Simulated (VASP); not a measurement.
# ScF3 (P4/mmm) in VASP: a series of runs

Runs on ScF3. Level: r2SCAN. Tasks: single point.

All numbers are computed with VASP 6.6.1; they aren't measurements. Logs are shortened: lines on timing, memory, paths and dates and some standing lists are left out, and cuts for length are marked.

### 1 The cell of the first run

Symmetry: P4/mmm, No. 123, tetragonal system. The conventional cell has a = 3.912 Å, b = 3.912 Å, c = 4.113 Å, α = 90.00°, β = 90.00°, γ = 90.00°. Within 2.6 Å of Sc (site symmetry 4/mmm) lie 6 F at 1.96 to 2.06 Å. Within 2.6 Å of F (site symmetry mmm) lie 2 Sc at 1.96 Å. F (site symmetry 4/mmm) has 2 Sc at 2.06 Å within 2.7 Å.

### 2 Single point, r2SCAN (strain -0.025 along x and y, +0.025 along z)

Contents of POSCAR:

```
ScF3
1.0
    3.9121387500      0.0000000000      0.0000000000
    0.0000000000      3.9121387500      0.0000000000
    0.0000000000      0.0000000000      4.1127612500
Sc F
1 3
Direct
    0.0000000000      0.0000000000      0.0000000000
    0.5000000000      0.0000000000      0.0000000000
    0.0000000000      0.5000000000      0.0000000000
    0.0000000000      0.0000000000      0.5000000000
```

Contents of INCAR.step1:

```
PREC = Accurate ; ENCUT = 520
ISMEAR = 0 ; SIGMA = 0.05
LREAL = False ; LASPH = True
NELM = 80 ; NBANDS = 24
GGA = PE ; ALGO = Normal
EDIFF = 1E-4 ; LWAVE = True
LCHARG = False
```

Contents of INCAR.step2:

```
PREC = Accurate ; ENCUT = 520
EDIFF = 1E-7 ; ISMEAR = 0
SIGMA = 0.05 ; LREAL = False
LASPH = True ; NELM = 80
ALGO = Normal ; ISIF = 2
LWAVE = False ; LCHARG = True
METAGGA = R2SCAN ; LMIXTAU = True
LELF = True ; LVHAR = True
NBANDS = 24 ; ISTART = 1
```

Contents of KPOINTS:

```
regular mesh
0
Gamma
  6 6 6
```

Potentials or basis: VASP PAW PBE potentials, release 64 (Sc_sv, F).

Started as:

```console
$ cat potpaw_PBE.64/Sc_sv/POTCAR potpaw_PBE.64/F/POTCAR > POTCAR
$ cp INCAR.step1 INCAR
$ mpirun -np 1 vasp_std > vasp.out
$ cp INCAR.step2 INCAR
$ mpirun -np 1 vasp_std > vasp.out
```

OUTCAR:

```text
PREC = Accurate
   ENCUT = 520
   EDIFF = 1E-7
   ISMEAR = 0
   LREAL = False
   LASPH = True
   NELM = 80
   ISIF = 2
   METAGGA = R2SCAN
   ISTART = 1

 ion  position               nearest neighbor table
   1  0.000  0.000  0.000-   2 1.96   3 1.96   3 1.96   2 1.96   4 2.06   4 2.06
   2  0.500  0.000  0.000-   1 1.96   1 1.96
   3  0.000  0.500  0.000-   1 1.96   1 1.96
   4  0.000  0.000  0.500-   1 2.06   1 2.06

  LATTYP: Found a simple tetragonal cell.
 ALAT       =     3.9121387500
 C/A-ratio  =     1.0512820513

  Lattice vectors:

 A1 = (   3.9121387500,   0.0000000000,   0.0000000000)
 A2 = (   0.0000000000,   3.9121387500,   0.0000000000)
 A3 = (   0.0000000000,   0.0000000000,   4.1127612500)

Analysis of symmetry for initial positions (statically):
=====================================================================
 Subroutine PRICEL returns:
 Original cell was already a primitive cell.

 Routine SETGRP: Setting up the symmetry group for a
 simple tetragonal supercell.

 Subroutine GETGRP returns: Found 16 space group operations
 (whereof 16 operations were pure point group operations)
 out of a pool of 16 trial point group operations.

The static configuration has the point symmetry D_4h.

Analysis of symmetry for dynamics (positions and initial velocities):
=====================================================================
 Subroutine PRICEL returns:
 Original cell was already a primitive cell.

 Routine SETGRP: Setting up the symmetry group for a
 simple tetragonal supercell.

 Subroutine GETGRP returns: Found 16 space group operations
 (whereof 16 operations were pure point group operations)
 out of a pool of 16 trial point group operations.

The dynamic configuration has the point symmetry D_4h.

 Subroutine INISYM returns: Found 16 space group operations
 (whereof 16 operations are pure point group operations),
 and found     1 'primitive' translations

----------------------------------------------------------------------------------------

                                     Primitive cell

  volume of cell :      62.9451

  direct lattice vectors                    reciprocal lattice vectors
     3.912138750  0.000000000  0.000000000     0.255614656  0.000000000  0.000000000
     0.000000000  3.912138750  0.000000000     0.000000000  0.255614656  0.000000000
     0.000000000  0.000000000  4.112761250     0.000000000  0.000000000  0.243145648

  length of vectors
     3.912138750  3.912138750  4.112761250     0.255614656  0.255614656  0.243145648

  position of ions in fractional coordinates (direct lattice)
     0.000000000  0.000000000  0.000000000
     0.500000000  0.000000000  0.000000000
     0.000000000  0.500000000  0.000000000
     0.000000000  0.000000000  0.500000000

  ion indices of the primitive-cell ions
   primitive index   ion index
                 1           1
                 2           2
                 3           3
                 4           4

----------------------------------------------------------------------------------------

 KPOINTS: regular mesh

Automatic generation of k-mesh.
 Grid dimensions read from file:
 generate k-points for:    6    6    6

 Generating k-lattice:

  Cartesian coordinates                     Fractional coordinates (reciprocal lattice)
     0.042602443  0.000000000  0.000000000     0.166666667  0.000000000  0.000000000
     0.000000000  0.042602443  0.000000000     0.000000000  0.166666667  0.000000000
     0.000000000  0.000000000  0.040524275     0.000000000  0.000000000  0.166666667

  Length of vectors
     0.042602443  0.042602443  0.040524275

  Shift w.r.t. Gamma in fractional coordinates (k-lattice)
     0.000000000  0.000000000  0.000000000

 Subroutine IBZKPT returns following result:
 ===========================================

 Found     40 irreducible k-points:

 Following reciprocal coordinates:
            Coordinates               Weight
  0.000000  0.000000  0.000000      1.000000
  0.166667  0.000000  0.000000      4.000000
  0.333333  0.000000  0.000000      4.000000
  0.500000  0.000000  0.000000      2.000000
  0.166667  0.166667  0.000000      4.000000
  0.333333  0.166667  0.000000      8.000000
[... 16 lines left out ...]
  0.333333  0.000000  0.333333      8.000000
  0.500000  0.000000  0.333333      4.000000
 [... further k-points ...]
   k-points           NKPTS =     40   k-points in BZ     NKDIM =     40   number of bands    NBANDS=     24
   number of dos      NEDOS =    301   number of ions     NIONS =      4
   total plane-waves  NPLWV =  28800
   dimension x,y,z NGX =    30 NGY =   30 NGZ =   32
   dimension x,y,z NGXF=    60 NGYF=   60 NGZF=   64
   ions per type =               1   3
   NGX,Y,Z   is equivalent  to a cutoff of  12.75, 12.75, 12.94 a.u.
   NGXF,Y,Z  is equivalent  to a cutoff of  25.50, 25.50, 25.87 a.u.
 SYSTEM =  unknown system
   PREC   = accura    normal or accurate (medium, high low for compatibility)
   ISTART =      1    job   : 0-new  1-cont  2-samecut
   ICHARG =      0    charge: 1-file 2-atom 10-const
   ISPIN  =      1    spin polarized calculation?
   LNONCOLLINEAR =      F non collinear calculations
   LSORBIT =      F    spin-orbit coupling
   LASPH  =      T    aspherical Exc in radial PAW
   ENCUT  =  520.0 eV  38.22 Ry    6.18 a.u.   7.27  7.27  7.65*2*pi/ulx,y,z
   NELM   =     80;   NELMIN=  2; NELMDL=  0     # of ELM steps
   EDIFF  = 0.1E-06   stopping-criterion for ELM
   LREAL  =      F    real-space projection
   EDIFFG = 0.1E-05   stopping-criterion for IOM
   NSW    =      0    number of steps for IOM
   IBRION =     -1    ionic relax: 0-MD 1-quasi-New 2-CG
   NFREE  =      0    steps in history (QN), initial steepest desc. (CG)
   ISIF   =      2    stress and relaxation
   ISYM   =      2    0-nonsym 1-usesym 2-fastsym
   POTIM  = 0.5000    time-step for ionic-motion
   TEBEG  =    0.0;   TEEND  =   0.0 temperature during run
   PSTRESS=    0.0 pullay stress
   NELECT =      32.0000    total number of electrons
   NUPDOWN=      -1.0000    fix difference up-down
   EMIN   =  10.00;   EMAX   =-10.00  energy-range for DOS
   EFERMI =   0.00;   METHOD = LEGACY
   ISMEAR =     0;   SIGMA  =   0.05  broadening in eV -4-tet -1-fermi 0-gaus
   EFERMI_NEDOS =   21; number of points for ismear=-14 and -15
   IALGO  =     38    algorithm
   IMIX   =      4    mixing-type and parameters
     AMIX     =   0.40;   BMIX     =  1.00
     AMIX_MAG =   1.60;   BMIX_MAG =  1.00
  volume/ion in A,a.u.               =      15.74       106.19
  Fermi-wavevector in a.u.,A,eV,Ry     =   1.306584  2.469087 23.227362  1.707163
  Thomas-Fermi vector in A             =   2.437377
   LORBIT       =      0    0 simple, 1 ext, 2 COOP (PROOUT), +10 PAW based schemes
   METAGGA = R2SCAN    functional components
   LHFCALC =     F    Hartree Fock is set to
   AEXX    =    0.0000 exact exchange contribution
   IVDW    =     0    specifies the selected vdW correction
   LEPSILON=     F    determine dielectric tensor
   LRPA    =     F    only Hartree local field effects (RPA)
 non-spin polarized calculation
 Gauss-broadening in eV      SIGMA  =   0.05
  energy-cutoff  :      520.00
  volume of cell :       62.95
 maximum number of plane-waves:      1714
 NGX is ok and might be reduce to    30
   NGX = 15   NGY = 15   NGZ = 15

 number of electron      31.9999997 magnetization

 Free energy of the ion-electron system (eV)
  ---------------------------------------------------
  ext. energy  EPLUGINS =         0.00000000
  ---------------------------------------------------
  free energy    TOTEN  =       -37.48675874 eV

  energy without entropy =      -37.48675874  energy(sigma->0) =      -37.48675874

 E-fermi :  -3.5195     XC(G=0):  -8.7811

 val. band max:       -3.8364393214   @ k =   0.5000   0.5000   0.5000
 cond. band min:       3.2580120874   @ k =   0.0000   0.0000   0.0000
 fundamental gap:      7.0944514088
 Fermi energy:        -3.5194993829

 k-point     1 :       0.0000    0.0000    0.0000
  band No.  band energies     occupation
      1     -51.3100      2.00000
      2     -29.0832      2.00000
      3     -29.0832      2.00000
      4     -28.9541      2.00000
      5     -25.4158      2.00000
      6     -25.2330      2.00000
[... 16 lines left out ...]
     23      13.1356      0.00000
     24      13.4441      0.00000

 k-point     2 :       0.1667    0.0000    0.0000
  band No.  band energies     occupation
      1     -51.3080      2.00000
      2     -29.3035      2.00000
      3     -29.0816      2.00000
      4     -28.9525      2.00000
      5     -25.3397      2.00000
      6     -24.9508      2.00000
[... 16 lines left out ...]
     23      11.9413      0.00000
     24      13.4871      0.00000

 k-point     3 :       0.3333    0.0000    0.0000
  band No.  band energies     occupation
      1     -51.3040      2.00000
      2     -29.6657      2.00000
      3     -29.0785      2.00000
      4     -28.9493      2.00000
      5     -25.3220      2.00000
      6     -24.5109      2.00000
[... 16 lines left out ...]
     23      10.0656      0.00000
     24      14.1897      0.00000

 k-point     4 :       0.5000    0.0000    0.0000
  band No.  band energies     occupation
      1     -51.3020      2.00000
      2     -29.8207      2.00000
      3     -29.0769      2.00000
      4     -28.9477      2.00000
      5     -25.3183      2.00000
      6     -24.5027      2.00000
[... 16 lines left out ...]
     23       9.0358      0.00000
     24      14.6129      0.00000

 k-point     5 :       0.1667    0.1667    0.0000
  band No.  band energies     occupation
      1     -51.3060      2.00000
      2     -29.3045      2.00000
      3     -29.2991      2.00000
      4     -28.9509      2.00000
      5     -25.0373      2.00000
      6     -24.8954      2.00000
[... 451 lines left out ...]
 k-point    22 :       0.1667    0.0000    0.3333
  band No.  band energies     occupation
      1     -51.3054      2.00000
      2     -29.3010      2.00000
      3     -29.2477      2.00000
      4     -29.0793      2.00000
      5     -25.3277      2.00000
      6     -24.9427      2.00000
[... 16 lines left out ...]
     23       9.8107      0.00000
     24      12.7894      0.00000

 k-point    23 :       0.3333    0.0000    0.3333
  band No.  band energies     occupation
      1     -51.3014      2.00000
      2     -29.6627      2.00000
      3     -29.2440      2.00000
      4     -29.0762      2.00000
      5     -25.3118      2.00000
      6     -24.3014      2.00000
[... 16 lines left out ...]
     23      10.4116      0.00000
     24      10.9138      0.00000

 k-point    24 :       0.5000    0.0000    0.3333
  band No.  band energies     occupation
      1     -51.2994      2.00000
      2     -29.8177      2.00000
      3     -29.2422      2.00000
      4     -29.0746      2.00000
      5     -25.3086      2.00000
      6     -23.9925      2.00000
[... 16 lines left out ...]
     23       9.6512      0.00000
     24      11.0426      0.00000

 [... further k-points ...]

------------------------ aborting loop because EDIFF is reached ----------------------------------------

  FORCE on cell =-STRESS in cart. coord.  units (eV):
  Direction    XX          YY          ZZ          XY          YZ          ZX
  --------------------------------------------------------------------------------------
  -------------------------------------------------------------------------------------
  Total        4.0345134      4.0345134     -1.2735190      0.0000000     -0.0000000      0.0000000
  in kB      102.6927415    102.6927415    -32.4155962      0.0000000     -0.0000000      0.0000000
  external PRESSURE =      57.6566290 kB  Pullay stress =       0.0000000 kB

 VOLUME and BASIS-vectors are now :
 -----------------------------------------------------------------------------
  energy-cutoff  :      520.00
  volume of cell :       62.95
      direct lattice vectors                 reciprocal lattice vectors
     3.912138750  0.000000000  0.000000000     0.255614656  0.000000000  0.000000000
     0.000000000  3.912138750  0.000000000     0.000000000  0.255614656  0.000000000
     0.000000000  0.000000000  4.112761250     0.000000000  0.000000000  0.243145648

 POSITION                                       TOTAL-FORCE (eV/Angst)
 -----------------------------------------------------------------------------------
      0.00000      0.00000      0.00000         0.000000      0.000000      0.000000
      1.95607      0.00000      0.00000         0.000000      0.000000      0.000000
      0.00000      1.95607      0.00000         0.000000      0.000000      0.000000
      0.00000      0.00000      2.05638         0.000000      0.000000      0.000000
 -----------------------------------------------------------------------------------
    total drift:                                0.000000      0.000000      0.000000

  FREE ENERGIE OF THE ION-ELECTRON SYSTEM (eV)
  ---------------------------------------------------
  free  energy   TOTEN  =       -37.4867587410 eV

  energy  without entropy=      -37.4867587410  energy(sigma->0) =      -37.48675874
```

Wall time 1.9 min (1 thread of Intel Xeon Platinum 8559C (Emerald Rapids), shared host); peak memory 0.2 GiB.

Results:

```yaml
Free_energy: -37.4868 eV
Pressure: 5.8 GPa
Band_gap_on_the_k_mesh: 7.09 eV (least direct gap 7.44 eV)
```

Caveat: the cell differs from its parent crystal (strain -0.025 along x and y, +0.025 along z); the cell stands under pressure; the PAW data sets were made with another functional, which shifts forces and pressure a little.

### 3 Single point, r2SCAN (strain +0.000 along x and y, +0.025 along z)

Changes to POSCAR since step 2:

```diff
@@ -2,4 +2,4 @@
 1.0
-    3.9121387500      0.0000000000      0.0000000000
-    0.0000000000      3.9121387500      0.0000000000
+    4.0124500000      0.0000000000      0.0000000000
+    0.0000000000      4.0124500000      0.0000000000
     0.0000000000      0.0000000000      4.1127612500
```

Changes to INCAR.step1 since step 2:

```diff
@@ -3,3 +3,3 @@
 LREAL = False ; LASPH = True
-NELM = 80 ; NBANDS = 24
+NELM = 100 ; NBANDS = 24
 GGA = PE ; ALGO = Normal
```

Changes to INCAR.step2 since step 2:

```diff
@@ -3,3 +3,3 @@
 SIGMA = 0.05 ; LREAL = False
-LASPH = True ; NELM = 80
+LASPH = True ; NELM = 100
 ALGO = Normal ; ISIF = 2
```

KPOINTS is that of step 2.

Potentials or basis: VASP PAW PBE potentials, release 64 (Sc_sv, F).

Started as:

```console
$ cat potpaw_PBE.64/Sc_sv/POTCAR potpaw_PBE.64/F/POTCAR > POTCAR
$ cp INCAR.step1 INCAR
$ mpirun -np 1 vasp_std > vasp.out
$ cp INCAR.step2 INCAR
$ mpirun -np 1 vasp_std > vasp.out
```

Wall time 1.9 min (1 thread of Intel Xeon Platinum 8559C (Emerald Rapids), shared host); peak memory 0.2 GiB.

Results (log left out):

| Item | Value |
| --- | --- |
| Free energy | -37.6119 eV |
| Pressure | -0.2 GPa |
| Band gap on the k mesh | 6.89 eV (least direct gap 7.31 eV) |

Stress tensor (GPa, compression positive):
```
 1.74  0.00  0.00
 0.00  1.74  0.00
 0.00  0.00 -3.98
```

Levels at points of the mesh, in eV from the valence-band top:
```csv
k point,band 13,band 14,band 15,band 16,band 17,band 18,band 19,band 20
"(0.00, 0.00, 0.00)",-0.69,-0.56,-0.42,-0.42,6.89,6.90,6.90,8.29
"(0.50, 0.00, 0.00)",-1.22,-0.63,-0.61,-0.41,6.94,7.76,7.77,8.41
"(0.50, 0.50, 0.00)",-1.20,-0.73,-0.73,-0.15,7.80,7.80,8.42,9.00
"(0.00, 0.00, 0.50)",-0.87,-0.82,-0.68,-0.68,6.92,7.64,7.64,8.52
"(0.50, 0.00, 0.50)",-1.08,-1.05,-0.85,-0.01,7.68,7.79,8.33,9.16
"(0.50, 0.50, 0.50)",-2.12,-0.14,0.00,0.00,8.37,8.37,8.46,11.03
```

Caveat: the cell differs from its parent crystal (strain +0.000 along x and y, +0.025 along z); the PAW data sets were made with another functional, which shifts forces and pressure a little. A k mesh can miss the band edges.
